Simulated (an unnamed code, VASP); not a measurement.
## Cross-check of Al36NO53 (amorphous Al2O3 at 2.75 g/cm^3) between VASP and the unnamed code

Wanted: the spread between two codes on one cell, functional and k mesh. Of the first pair: The structure shown is the start of the unnamed-code relaxation below; VASP solves that cell, so the two are compared at the walk's first step.

Program: the unnamed code. Level of theory: plane waves, with VASP 6.6.1 beside it; PBE. Results are calculated unless marked as measured.

## (1) Starting point

The cell holds 90 atoms: 36 Al, 53 O and 1 N. Cell: a = 10.355 Å, b = 10.355 Å, c = 10.355 Å, α = 90.0°, β = 90.0°, γ = 90.0°. It derives from Al2O3 (amorphous Al2O3 at 2.75 g/cm^3). As first built, before any earlier steps moved the atoms or strained the cell (in the runner's words): 90 atoms (36 Al, 54 O) placed at random at 2.75 g/cm^3, melted at 5000 K for 10 ps at fixed volume with the Morse and Coulomb pair potential with partial charges (Pedone, Malavasi, Menziani, Cormack and Segre, J. Phys. Chem. B 110, 11780 (2006)). Quenched from 5000 K to 300 K at 50 K/ps and fixed volume, held 5 ps, then minimised at fixed cell. Nearest the centre at fractional (0.921, 0.635, 0.358): N90 at 0.00 Å, Al21 at 1.78 Å, Al12 at 1.79 Å, Al1 at 2.04 Å, O71 at 2.52 Å, O37 at 2.72 Å, O76 at 2.91 Å, O75 at 2.93 Å.

## (2) the unnamed code: relaxation, PBE

The unnamed code runs on its default PAW (the set named soft_2) files.

The two programs are compared at the cell with which this relaxation starts, whose forces are those of its first step.

Input file input.yaml:

```yaml
crystal:
  lattice:
    - [10.3547, 0.0, 0.0]
    - [0.0, 10.3547, 0.0]
    - [0.0, 0.0, 10.3547]
  atoms:
    - { symbol: Al, position: [0.95838, 0.78869, 0.24048], spin: 0.6 }
    - { symbol: Al, position: [0.36751, 0.17846, 0.20887] }
    - { symbol: Al, position: [0.60804, 0.10217, 0.32383] }
    - { symbol: Al, position: [0.64779, 0.1495, 0.63023] }
    - { symbol: Al, position: [0.52521, 0.83301, 0.38997] }
    - { symbol: Al, position: [0.23906, 0.15153, 0.79125] }
    - { symbol: Al, position: [0.22774, 0.75101, 0.7222] }
    - { symbol: Al, position: [0.34739, 0.37458, 0.98634] }
    - { symbol: Al, position: [0.13037, 0.08036, 0.35644] }
    - { symbol: Al, position: [0.05777, 0.26923, 0.98246] }
    - { symbol: Al, position: [0.66562, 0.8622, 0.12782] }
    - { symbol: Al, position: [0.80586, 0.72133, 0.45264], spin: 0.6 }
    - { symbol: Al, position: [0.23082, 0.7988, 0.40747] }
    - { symbol: Al, position: [0.60286, 0.53101, 0.36015] }
    - { symbol: Al, position: [0.85717, 0.01715, 0.45929] }
    - { symbol: Al, position: [0.34575, 0.07619, 0.50135] }
    - { symbol: Al, position: [0.31603, 0.53633, 0.52414] }
    - { symbol: Al, position: [0.89453, 0.02223, 0.01645] }
    - { symbol: Al, position: [0.75097, 0.65909, 0.75872] }
    - { symbol: Al, position: [0.46797, 0.94048, 0.69275] }
    - { symbol: Al, position: [0.0112, 0.48788, 0.36527], spin: 0.6 }
    - { symbol: Al, position: [0.43972, 0.62884, 0.81142] }
    - { symbol: Al, position: [0.92715, 0.87372, 0.73634] }
    - { symbol: Al, position: [0.87461, 0.66986, 0.0054] }
    - { symbol: Al, position: [0.93043, 0.15283, 0.73664] }
    - { symbol: Al, position: [0.1743, 0.58487, 0.99873] }
    - { symbol: Al, position: [0.16886, 0.98755, 0.07232] }
    - { symbol: Al, position: [0.59692, 0.57629, 0.03453] }
    - { symbol: Al, position: [0.37169, 0.76326, 0.13873] }
    - { symbol: Al, position: [0.41415, 0.35978, 0.68927] }
    - { symbol: Al, position: [0.7911, 0.39006, 0.88215] }
    - { symbol: Al, position: [0.64616, 0.16585, 0.05668] }
    - { symbol: Al, position: [0.88819, 0.23061, 0.23749] }
    - { symbol: Al, position: [0.81608, 0.40085, 0.58467] }
    - { symbol: Al, position: [0.31939, 0.48928, 0.25888] }
    - { symbol: Al, position: [0.12695, 0.30418, 0.56142] }
    - { symbol: O, position: [0.11655, 0.79621, 0.29011] }
    - { symbol: O, position: [0.91661, 0.02112, 0.8496] }
    - { symbol: O, position: [0.48804, 0.13472, 0.10199] }
    - { symbol: O, position: [0.18688, 0.50119, 0.37197] }
    - { symbol: O, position: [0.43948, 0.53074, 0.66763] }
    - { symbol: O, position: [0.46751, 0.93231, 0.51694] }
    - { symbol: O, position: [0.68061, 0.27802, 0.93967] }
    - { symbol: "N", position: [0.92144, 0.63476, 0.35812], spin: 0.6 }
    - { symbol: O, position: [0.38053, 0.78028, 0.31384] }
    - { symbol: O, position: [0.61078, 0.01802, 0.72912] }
    - { symbol: O, position: [0.28844, 0.87579, 0.04947] }
    - { symbol: O, position: [0.00737, 0.92822, 0.10323] }
    - { symbol: O, position: [0.6354, 0.70218, 0.41111] }
    - { symbol: O, position: [0.26077, 0.39452, 0.60785] }
    - { symbol: O, position: [0.79709, 0.24124, 0.65752] }
    - { symbol: O, position: [0.33289, 0.05881, 0.68185] }
    - { symbol: O, position: [0.08999, 0.83669, 0.73152] }
    - { symbol: O, position: [0.20751, 0.20016, 0.4521] }
    - { symbol: O, position: [0.95983, 0.11436, 0.35492] }
    - { symbol: O, position: [0.17027, 0.40521, 0.98905] }
    - { symbol: O, position: [0.21952, 0.96477, 0.44818] }
    - { symbol: O, position: [0.60359, 0.93457, 0.2733] }
    - { symbol: O, position: [0.81319, 0.74837, 0.62183] }
    - { symbol: O, position: [0.39528, 0.79719, 0.75048] }
    - { symbol: O, position: [0.25163, 0.63013, 0.84879] }
    - { symbol: O, position: [0.42988, 0.50985, 0.39375] }
    - { symbol: O, position: [0.94583, 0.17842, 0.08306] }
    - { symbol: O, position: [0.34476, 0.3441, 0.16341] }
    - { symbol: O, position: [0.02914, 0.64102, 0.05594] }
    - { symbol: O, position: [0.24767, 0.6955, 0.55018] }
    - { symbol: O, position: [0.79013, 0.4894, 0.73298] }
    - { symbol: O, position: [0.09834, 0.19893, 0.69699] }
    - { symbol: O, position: [0.4423, 0.14122, 0.36108] }
    - { symbol: O, position: [0.91349, 0.01061, 0.61733] }
    - { symbol: O, position: [0.98492, 0.39953, 0.52389] }
    - { symbol: O, position: [0.85891, 0.8695, 0.37511] }
    - { symbol: O, position: [0.5403, 0.74993, 0.085] }
    - { symbol: O, position: [0.60487, 0.66437, 0.84486] }
    - { symbol: O, position: [0.16529, 0.12464, 0.94754] }
    - { symbol: O, position: [0.96305, 0.37612, 0.25141] }
    - { symbol: O, position: [0.80973, 0.76503, 0.13594] }
    - { symbol: O, position: [0.94056, 0.30209, 0.86215] }
    - { symbol: O, position: [0.77022, 0.53214, 0.98723] }
    - { symbol: O, position: [0.34927, 0.28346, 0.83604] }
    - { symbol: O, position: [0.70068, 0.09172, 0.46832] }
    - { symbol: O, position: [0.72473, 0.00441, 0.04548] }
    - { symbol: O, position: [0.71874, 0.45796, 0.46146] }
    - { symbol: O, position: [0.859, 0.75421, 0.85743] }
    - { symbol: O, position: [0.45815, 0.50135, 0.94805] }
    - { symbol: O, position: [0.2129, 0.09574, 0.20485] }
    - { symbol: O, position: [0.51697, 0.25454, 0.61121] }
    - { symbol: O, position: [0.71675, 0.19493, 0.223] }
    - { symbol: O, position: [0.59115, 0.51573, 0.19364] }
    - { symbol: O, position: [0.2942, 0.60511, 0.12932] }
magnetization:
  spin_polarized: true
kpoints:
  mp_grid: { grid: [1, 1, 1] }
hamiltonian:
  xc: pbe
scf:
  occupations: { method: fermi_dirac, width: 0.025 }
  lower_state_search: "off"
output:
  forces: true
  eigenvalues: true
relax:
  f_tol: 0.05
  max_steps: 90
```

Command:

```bash
> dft run input.yaml --threads 4 --pin off --max-ram 8192MiB --backend cpu --events-out ev --progress --plain --runs-dir out
```

Numbers of over 12 decimals in the logs are rounded to 6 here.

The program printed:

```text
Engine: dft, x86_64-unknown-linux-gnu
Pseudopotentials: kind: paw
Pseudopotential: Al, paw, valence charge 3, recommended cutoff 420 eV (normal), Al.paw
Pseudopotential: O, paw, valence charge 6, recommended cutoff 420 eV (normal), O.paw
Pseudopotential: N, paw, valence charge 5, recommended cutoff 420 eV (normal), N.paw
Functional definition: PBE
  parameter kappa = 0.804
  parameter beta = 0.066725
  exchange = pbe_x(kappa = kappa, mu = beta*pi^2/3)
  correlation = pbe_c(beta = beta)
Crystal: 90 atoms, lattice volume = 1110.229 Å³
Basis set: ecut = 420 eV, 21823 PW (Γ), exchange–correlation on 144×144×144 points (8 copies of the dense FFT grid, shifted against one another)
Bands: 307, of which v1, the nominal top of the filled ones, is band 216 counted from 1 (215 counted from 0)
Symmetry: 1 space group operations
Space group: P1 (ITA 1), of the structure as read, at distance tolerance 1.0e-4 Å
Magnetic group: BNS 1.1 (UNI 1), of the structure as read, at distance tolerance 1.0e-4 Å
k-points: 1
Non-local potential: Al, projectors of the file, l = 0: 2, l = 1: 2, l = 2: 1
Non-local potential: O, projectors of the file, l = 0: 2, l = 1: 2, l = 2: 1
Non-local potential: N, projectors of the file, l = 0: 2, l = 1: 2, l = 2: 1
PAW form: soft (Blöchl's): semilocal exchange-correlation on the pseudo side does not see the compensation charge
PAW one-centre angular grid: Al, 110 points (default); XC on 64 Gauss nodes
PAW one-centre angular grid: O, 110 points (default); XC on 64 Gauss nodes
PAW one-centre angular grid: N, 110 points (default); XC on 64 Gauss nodes
Initial density: superposition of atomic densities (chi_scale 0.1, normalization cell, long waves kept (reshape's long-wave potential 0.29 eV rms))
Starting moments: Σ|m| = 2.4 μB on 4 of 90 sites
Initial wavefunctions: pseudopotential atomic-orbital guess
Functional: x = pbe(κ = 0.804, μ = 0.219515), c = pbe(β = 0.066725)
SCF iter   1: F=—  HF=-49979.572749 eV  |F-HF|=—  |Δ(HF+E_count)|=         —  Δρ=6.28e-2 (↑5.98e-2 ↓6.28e-2)  dr2=1.90e2  dr2_m=3.11e-1  M=0.009 μB ∫|m|=0.300 μB  β_m=0.30  ethr=3.10e-3  ⟨swp⟩=6.0  Hψ=2636  notcnv=0  defer=45
preconditioner: auto → Resta (q_TF=auto, 2.330 Å⁻¹)  ε∞=3.0  [insulator: Δε(μ)=5.122 eV  Ē_g=16.365 eV  σ=0.025 eV  W_gap=0.62  n_scr=250 (ndim 8)  ℏωp=23.1 eV  f_vac=0.011  D(μ)=27.72/eV (n_scr^D=178)  ε∞_Penn≈3.0]
spin=Collinear: Resta preconditioning applied to the charge; magnetization (m = ρ↑ − ρ↓) channel mixes plain (no charge-response kernel on spin).
SCF iter   2: F=—  HF=-49937.006717 eV  |F-HF|=—  |Δ(HF+E_count)|=    4.26e1  Δρ=2.77e-2 (↑2.68e-2 ↓2.77e-2)  dr2=3.81e1  dr2_m=2.42e-1  M=0.998 μB ∫|m|=1.100 μB  β_m=0.30  ethr=3.10e-3  ⟨swp⟩=3.0  Hψ=1166  notcnv=0  defer=168
SCF iter   3: F=—  HF=-49928.728500 eV  |F-HF|=—  |Δ(HF+E_count)|=    8.28e0  Δρ=1.68e-2 (↑1.58e-2 ↓1.68e-2)  dr2=6.68e0  dr2_m=1.38e-1  M=1.000 μB ∫|m|=1.085 μB  β_m=0.30  ethr=3.10e-3  ⟨swp⟩=2.0  Hψ=1066  notcnv=0  defer=168
SCF iter   4: F=—  HF=-49928.168832 eV  |F-HF|=—  |Δ(HF+E_count)|=   5.60e-1  Δρ=9.85e-3 (↑9.01e-3 ↓9.85e-3)  dr2=1.98e0  dr2_m=8.76e-2  M=1.000 μB ∫|m|=1.077 μB  β_m=0.30  ethr=1.55e-3  ⟨swp⟩=2.0  Hψ=461  notcnv=0  defer=168
SCF iter   5: F=—  HF=-49928.299779 eV  |F-HF|=—  |Δ(HF+E_count)|=   1.31e-1  Δρ=3.06e-3 (↑3.06e-3 ↓2.79e-3)  dr2=7.51e-2  dr2_m=6.31e-2  M=1.000 μB ∫|m|=1.070 μB  β_m=0.30  ethr=4.60e-4  ⟨swp⟩=3.5  Hψ=808  notcnv=0  defer=168
SCF iter   6: F=—  HF=-49928.381924 eV  |F-HF|=—  |Δ(HF+E_count)|=   8.21e-2  Δρ=2.25e-3 (↑2.25e-3 ↓2.00e-3)  dr2=2.71e-2  dr2_m=3.72e-2  M=1.000 μB ∫|m|=1.066 μB  β_m=0.30  ethr=1.74e-5  ⟨swp⟩=2.0  Hψ=930  notcnv=0  defer=168
SCF iter   7: F=—  HF=-49928.432793 eV  |F-HF|=—  |Δ(HF+E_count)|=   5.09e-2  Δρ=1.55e-3 (↑1.55e-3 ↓1.42e-3)  dr2=5.23e-3  dr2_m=2.11e-2  M=1.000 μB ∫|m|=1.066 μB  β_m=0.30  ethr=6.29e-6  ⟨swp⟩=2.0  Hψ=917  notcnv=0  defer=168
SCF iter   8: F=—  HF=-49928.450723 eV  |F-HF|=—  |Δ(HF+E_count)|=   1.79e-2  Δρ=1.13e-3 (↑1.10e-3 ↓1.13e-3)  dr2=1.24e-3  dr2_m=1.23e-2  M=1.000 μB ∫|m|=1.068 μB  β_m=0.30  ethr=1.21e-6  ⟨swp⟩=2.0  Hψ=794  notcnv=0  defer=168
SCF iter   9: F=—  HF=-49928.458160 eV  |F-HF|=—  |Δ(HF+E_count)|=   7.44e-3  Δρ=8.87e-4 (↑8.18e-4 ↓8.87e-4)  dr2=4.91e-4  dr2_m=7.29e-3  M=1.000 μB ∫|m|=1.070 μB  β_m=0.30  ethr=2.87e-7  ⟨swp⟩=2.0  Hψ=797  notcnv=0  defer=168
Mixer restart at iter 9: flushing history
spin-set hold released at iteration 9 (site moments contracting): the magnetisation degrees of freedom join the quasi-Newton model from the next iteration; the mixer history was flushed
SCF iter  10: F=—  HF=-49928.462135 eV  |F-HF|=—  |Δ(HF+E_count)|=   3.97e-3  Δρ=6.92e-4 (↑6.26e-4 ↓6.92e-4)  dr2=4.26e-4  dr2_m=4.35e-3  M=1.000 μB ∫|m|=1.072 μB  β_m=0.65  ethr=1.14e-7  ⟨swp⟩=2.0  Hψ=780  notcnv=0  defer=168
[...]
--- Relaxed structure (7 steps of the walk, 7 accepted, 0 SCFs on fresh bases) ---
  F+E_penalty+E_count = -49928.66503131 eV   max|allowed force component| = 3.273e-2 eV/Å
  atoms:
    - { symbol: Al, position: [0.954183, 0.786396, 0.237339] }
    - { symbol: Al, position: [0.368013, 0.178265, 0.208597] }
    - { symbol: Al, position: [0.608109, 0.102485, 0.323702] }
    - { symbol: Al, position: [0.647882, 0.150255, 0.630821] }
    - { symbol: Al, position: [0.523801, 0.832823, 0.389409] }
    - { symbol: Al, position: [0.239827, 0.151106, 0.792440] }
    - { symbol: Al, position: [0.227470, 0.750328, 0.722326] }
    - { symbol: Al, position: [0.347372, 0.374642, 0.986777] }
    - { symbol: Al, position: [0.130103, 0.082873, 0.357097] }
    - { symbol: Al, position: [0.057169, 0.269721, 0.983486] }
    - { symbol: Al, position: [0.662868, 0.863688, 0.126015] }
    - { symbol: Al, position: [0.804603, 0.727559, 0.454254] }
    - { symbol: Al, position: [0.229877, 0.797201, 0.410068] }
    - { symbol: Al, position: [0.605010, 0.531779, 0.359240] }
    - { symbol: Al, position: [0.857043, 0.020171, 0.459718] }
    - { symbol: Al, position: [0.345314, 0.075443, 0.501067] }
    - { symbol: Al, position: [0.317591, 0.534545, 0.523859] }
    - { symbol: Al, position: [0.893985, 0.020335, 0.017177] }
    - { symbol: Al, position: [0.750755, 0.660272, 0.758439] }
    - { symbol: Al, position: [0.467806, 0.940304, 0.692466] }
    - { symbol: Al, position: [0.017268, 0.483445, 0.364730] }
    - { symbol: Al, position: [0.439622, 0.628761, 0.811764] }
    - { symbol: Al, position: [0.926310, 0.874000, 0.735288] }
    - { symbol: Al, position: [0.874320, 0.669490, 0.0039258] }
[...]
- { symbol: Al, position: [0.370742, 0.762747, 0.138883] }
    - { symbol: Al, position: [0.415028, 0.359755, 0.691210] }
    - { symbol: Al, position: [0.790777, 0.390261, 0.879611] }
    - { symbol: Al, position: [0.646032, 0.166799, 0.055728] }
    - { symbol: Al, position: [0.888376, 0.230299, 0.236648] }
    - { symbol: Al, position: [0.817836, 0.400806, 0.582579] }
    - { symbol: Al, position: [0.323423, 0.488861, 0.259047] }
    - { symbol: Al, position: [0.128616, 0.302914, 0.564073] }
    - { symbol: O, position: [0.109267, 0.786392, 0.299605] }
    - { symbol: O, position: [0.917384, 0.020282, 0.850315] }
    - { symbol: O, position: [0.488015, 0.134550, 0.101183] }
    - { symbol: O, position: [0.192284, 0.497194, 0.374028] }
    - { symbol: O, position: [0.440922, 0.530435, 0.668372] }
    - { symbol: O, position: [0.466202, 0.931836, 0.516679] }
    - { symbol: O, position: [0.679966, 0.278756, 0.938206] }
    - { symbol: N, position: [0.922346, 0.634609, 0.354214] }
    - { symbol: O, position: [0.378266, 0.779789, 0.314040] }
    - { symbol: O, position: [0.610552, 0.017989, 0.728731] }
    - { symbol: O, position: [0.285161, 0.875436, 0.052624] }
    - { symbol: O, position: [0.00745493, 0.927846, 0.106607] }
    - { symbol: O, position: [0.634472, 0.702861, 0.412414] }
    - { symbol: O, position: [0.261740, 0.394218, 0.610435] }
    - { symbol: O, position: [0.797051, 0.242259, 0.658746] }
    - { symbol: O, position: [0.332413, 0.058059, 0.682013] }
    - { symbol: O, position: [0.089063, 0.835427, 0.728482] }
    - { symbol: O, position: [0.209009, 0.199511, 0.454224] }
    - { symbol: O, position: [0.960140, 0.116736, 0.355606] }
    - { symbol: O, position: [0.170275, 0.405222, 0.989382] }
    - { symbol: O, position: [0.218503, 0.964263, 0.445544] }
    - { symbol: O, position: [0.601649, 0.934839, 0.272663] }
    - { symbol: O, position: [0.809547, 0.754949, 0.623644] }
    - { symbol: O, position: [0.395290, 0.797171, 0.751035] }
    - { symbol: O, position: [0.251875, 0.630320, 0.849432] }
[...]
- { symbol: O, position: [0.720730, 0.454390, 0.457269] }
    - { symbol: O, position: [0.859901, 0.753928, 0.856615] }
    - { symbol: O, position: [0.457847, 0.501330, 0.947954] }
    - { symbol: O, position: [0.212426, 0.097241, 0.205383] }
    - { symbol: O, position: [0.517042, 0.254867, 0.612241] }
    - { symbol: O, position: [0.716677, 0.195469, 0.222382] }
    - { symbol: O, position: [0.591497, 0.518445, 0.192413] }
    - { symbol: O, position: [0.293782, 0.604563, 0.130054] }
```

Elapsed: 79 s, on 4 threads of AMD EPYC 9B14 (Zen 4), shared host; peak memory 2.1 GiB.

(Part 1 of 3 ends here.)

[Lines on the potential files, build, host, timing and source positions are cut from VASP's logs without a mark.]

[Logs are printed without paths, hosts, clocks, repeated set-up lines and the standing remarks that a program may print on its own settings, such as how far it seeks lower states.]

[Hosts, paths, dates, database ids (printed as entryN), source tags and the programs' standing remarks are cut or masked in the printed files.]

[VASP runs that did not converge can be left out without a line of their own.]
